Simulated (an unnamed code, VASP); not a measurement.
# SnCl4: VASP beside the unnamed code, part 2 of 2

Aim: how closely do two programs agree when they are given the same cell, functional and k mesh? The cell is taken from a series of runs on this material, whose earlier steps may have relaxed, scaled, displaced or heated it; both programs get it as it stands.

VASP 6.6.1 and the unnamed code.

So far: The starting structure; VASP: single point, PBE, pair 1; the unnamed code: single point, PBE, pair 1; Comparison; VASP: single point, PBEsol; the unnamed code: single point, PBEsol.

### Step 7. Comparison

What differs besides the data sets and the points named for the pairs above, as far as they apply: the unnamed code makes its cores anew for this functional, VASP keeps those of its PBE data sets. Total energies have different zeros and are not compared.

Both answers:

| quantity | unnamed code | VASP | difference |
| --- | --- | --- | --- |
| gap on the k mesh (eV) | 1.242 | 1.265 | -0.023 |

A gap on the mesh is an upper bound, since the band edges may lie between its points. Where the cell holds vacuum, a pressure given here is an average over it and none of the material.

### Step 8. The unnamed code: single point, PBE, pair 3

A single point takes one fixed geometry, so differences don't come from the geometry; what else differs is listed under the comparison.

The cell is taken from a series of runs on this material, whose earlier steps may have relaxed, scaled, displaced or heated it; both programs get it as it stands.

The input, input.yaml:

```yaml
crystal:
  lattice:
    - [4.9760268005, 0.0, 0.0]
    - [4.9760268005, 5.1833612505, 0.0]
    - [0.0, 0.0, 19.66]
  atoms:
    - { symbol: Sn, position: [0.0, 0.0, 0.5] }
    - { symbol: Cl, position: [0.5, 0.5, 0.5] }
    - { symbol: Cl, position: [0.5, 0.0, 0.5] }
    - { symbol: Cl, position: [0.0, 0.0, 0.6184668814] }
    - { symbol: Cl, position: [0.0, 0.0, 0.3815331186] }
kpoints:
  mp_grid: { grid: [8, 8, 1] }
scf:
  occupations: { method: fixed }
hamiltonian:
  xc: pbe
  pseudopotentials: { kind: paw }
output:
  optics:
    e_range: [0, 12]
    de: 0.05
    sigma: 0.1
    nscf_kmesh: { grid: [10, 10, 1] }
    bands: { spectra_wanted_up_to: 12 }
```

On the command line:

```
> dft run input.yaml --threads 4 --pin off --max-ram 8192MiB --backend cpu --events-out ev --progress --plain --runs-dir out
```

Numbers of over 12 decimals in the logs are rounded to 6 here.

What it wrote:

```text
[...]
Crystal: 5 atoms, lattice volume = 507.081 Å³
Basis set: ecut = 420 eV, 9889 PW (Γ)
Bands: 26, of which v1, the nominal top of the filled ones, is band 21 counted from 1 (20 counted from 0)
Symmetry: 8 space group operations
[...]
k-points: 25 of 64
[...]
--- Band table (eV; the first three rows and the last of 25) ---
  k-point 0: bands = [... 17 lower, -5.9521, -5.9132, -5.7260, -5.7231, -3.8782, 1.5338, 1.9443, 2.5276, ... 1 higher]
  k-point 1: bands = [... 17 lower, -5.9453, -5.7614, -5.7263, -5.6646, -3.7780, 1.6603, 1.9972, 2.5994, ... 1 higher]
  k-point 2: bands = [... 17 lower, -5.9665, -5.8547, -5.7256, -5.4177, -3.4604, 1.6468, 2.0342, 2.1517, ... 1 higher]
  k-point 24: bands = [... 17 lower, -5.9387, -5.9379, -5.7103, -5.2861, -2.2013, -0.2434, 2.3940, 2.4667, ... 1 higher]
[key lines of the parts left out:]
SCF converged after 10 iterations
Free energy (F): -10345.939867 eV
Fermi energy:    -5.196753 eV
```

It took 43 s on 4 threads of Intel Xeon Platinum 8488C (Sapphire Rapids), shared host; peak memory 2 GiB.

### Step 9. VASP: single point, PBE, pair 3

The same cell, functional and mesh now go to VASP, with its own data sets.

The input, INCAR:

```
SYSTEM = SnCl4
PREC = Accurate
ENCUT = 400
EDIFF = 1E-06
NELM = 120
ISMEAR = 0
SIGMA = 0.01
LREAL = .FALSE.
ALGO = Normal
GGA = PE
NBANDS = 27
LORBIT = 11
LWAVE = .FALSE.
LCHARG = .FALSE.
ISIF = 2
LASPH = .TRUE.
GGA_COMPAT = .FALSE.
EFERMI = MIDGAP
KPAR = 2
```

The input, POSCAR:

```
SnCl4
1.0
    4.9760268005      0.0000000000      0.0000000000
    4.9760268005      5.1833612505      0.0000000000
    0.0000000000      0.0000000000     19.6600000000
Sn Cl
1 4
Direct
    0.0000000000      0.0000000000      0.5000000000
    0.5000000000      0.5000000000      0.5000000000
    0.5000000000      0.0000000000      0.5000000000
    0.0000000000      0.0000000000      0.6184668814
    0.0000000000      0.0000000000      0.3815331186
```

The input, KPOINTS:

```
Automatic mesh
0
Gamma
8 8 1
0 0 0
```

PAW data sets: Sn_d and Cl (PBE family, release 64).

On the command line:

```
> mpirun -np 2 vasp_std
```

What it wrote:

```text
[... set-up lines as in an earlier step ...]
 entering main loop
       N       E                     dE             d eps       ncg     rms          rms(c)
DAV:   1     0.360171023301E+03    0.36017E+03   -0.14452E+04  1550   0.980E+02
DAV:   2     0.466092735861E+02   -0.31356E+03   -0.30677E+03  1923   0.235E+02
DAV:   3    -0.140962515481E+02   -0.60706E+02   -0.60505E+02  1597   0.118E+02
DAV:   4    -0.160487296527E+02   -0.19525E+01   -0.19450E+01  1720   0.287E+01
[...]
DAV:  21    -0.149111187709E+02   -0.14650E-05   -0.30265E-08  1254   0.709E-04    0.102E-04
DAV:  22    -0.149111198217E+02   -0.10508E-05   -0.37618E-08  1192   0.641E-04    0.868E-05
DAV:  23    -0.149111199007E+02   -0.78986E-07   -0.55790E-09  1162   0.373E-04
   1 F= -.14911120E+02 E0= -.14911120E+02  d E =0.000000E+00
```

Parts of OUTCAR (step 9):

```text
  Total        3.4838391      0.1063420      0.1892262      0.0000000      0.0000000      0.0000000
  in kB       11.0075578      0.3359988      0.5978801      0.0000000      0.0000000      0.0000000
  external PRESSURE =       3.9804789 kB  Pullay stress =       0.0000000 kB

 POSITION                                       TOTAL-FORCE (eV/Angst)
 -----------------------------------------------------------------------------------
      0.00000      0.00000      9.83000        -0.000000      0.000000      0.000000
      4.97603      2.59168      9.83000        -0.000000      0.000000      0.000000
      2.48801      0.00000      9.83000        -0.000000      0.000000      0.000000
      0.00000      0.00000     12.15906         0.000000     -0.000000      0.057508
      0.00000      0.00000      7.50094         0.000000      0.000000     -0.057508
 -----------------------------------------------------------------------------------
    total drift:                                0.000000     -0.000000     -0.000000

  FREE ENERGIE OF THE ION-ELECTRON SYSTEM (eV)
  ---------------------------------------------------
  free  energy   TOTEN  =       -14.9111199007 eV

  energy  without entropy=      -14.9111199007  energy(sigma->0) =      -14.91111990

[... 3 further parts left out ...]
[key lines of the parts left out:]
E-fermi :  -4.9124
```

### Step 10. Side by side

Compared:

| quantity | unnamed code | VASP | difference |
| --- | --- | --- | --- |
| gap on the k mesh (eV) | 1.319 | 1.341 | -0.022 |

A gap on the mesh is an upper bound, since the band edges may lie between its points. Where the cell holds vacuum, a pressure given here is an average over it and none of the material.

### Step 11. Outcome

```json
{
  "difference in gap on the k mesh (single point, PBE, pair 1)": "-0.022 eV",
  "difference in gap on the k mesh (single point, PBEsol)": "-0.023 eV",
  "difference in gap on the k mesh (single point, PBE, pair 3)": "-0.022 eV"
}
```

The difference in gap on the k mesh is -0.023 eV (single point, PBEsol), within the 0.08 eV picked in this series as the mark of a large difference. Such differences can come from data sets, numerical settings and the points named under the comparisons, not from the functional's error against experiment.

[Lines on the potential files, build, host, timing and source positions are cut from VASP's logs without a mark.]

[Logs are printed without paths, hosts, clocks, repeated set-up lines and the standing remarks that a program may print on its own settings, such as how far it seeks lower states.]

[Hosts, paths, dates, database ids (printed as entryN), source tags and the programs' standing remarks are cut or masked in the printed files.]

[VASP runs that did not converge can be left out without a line of their own.]
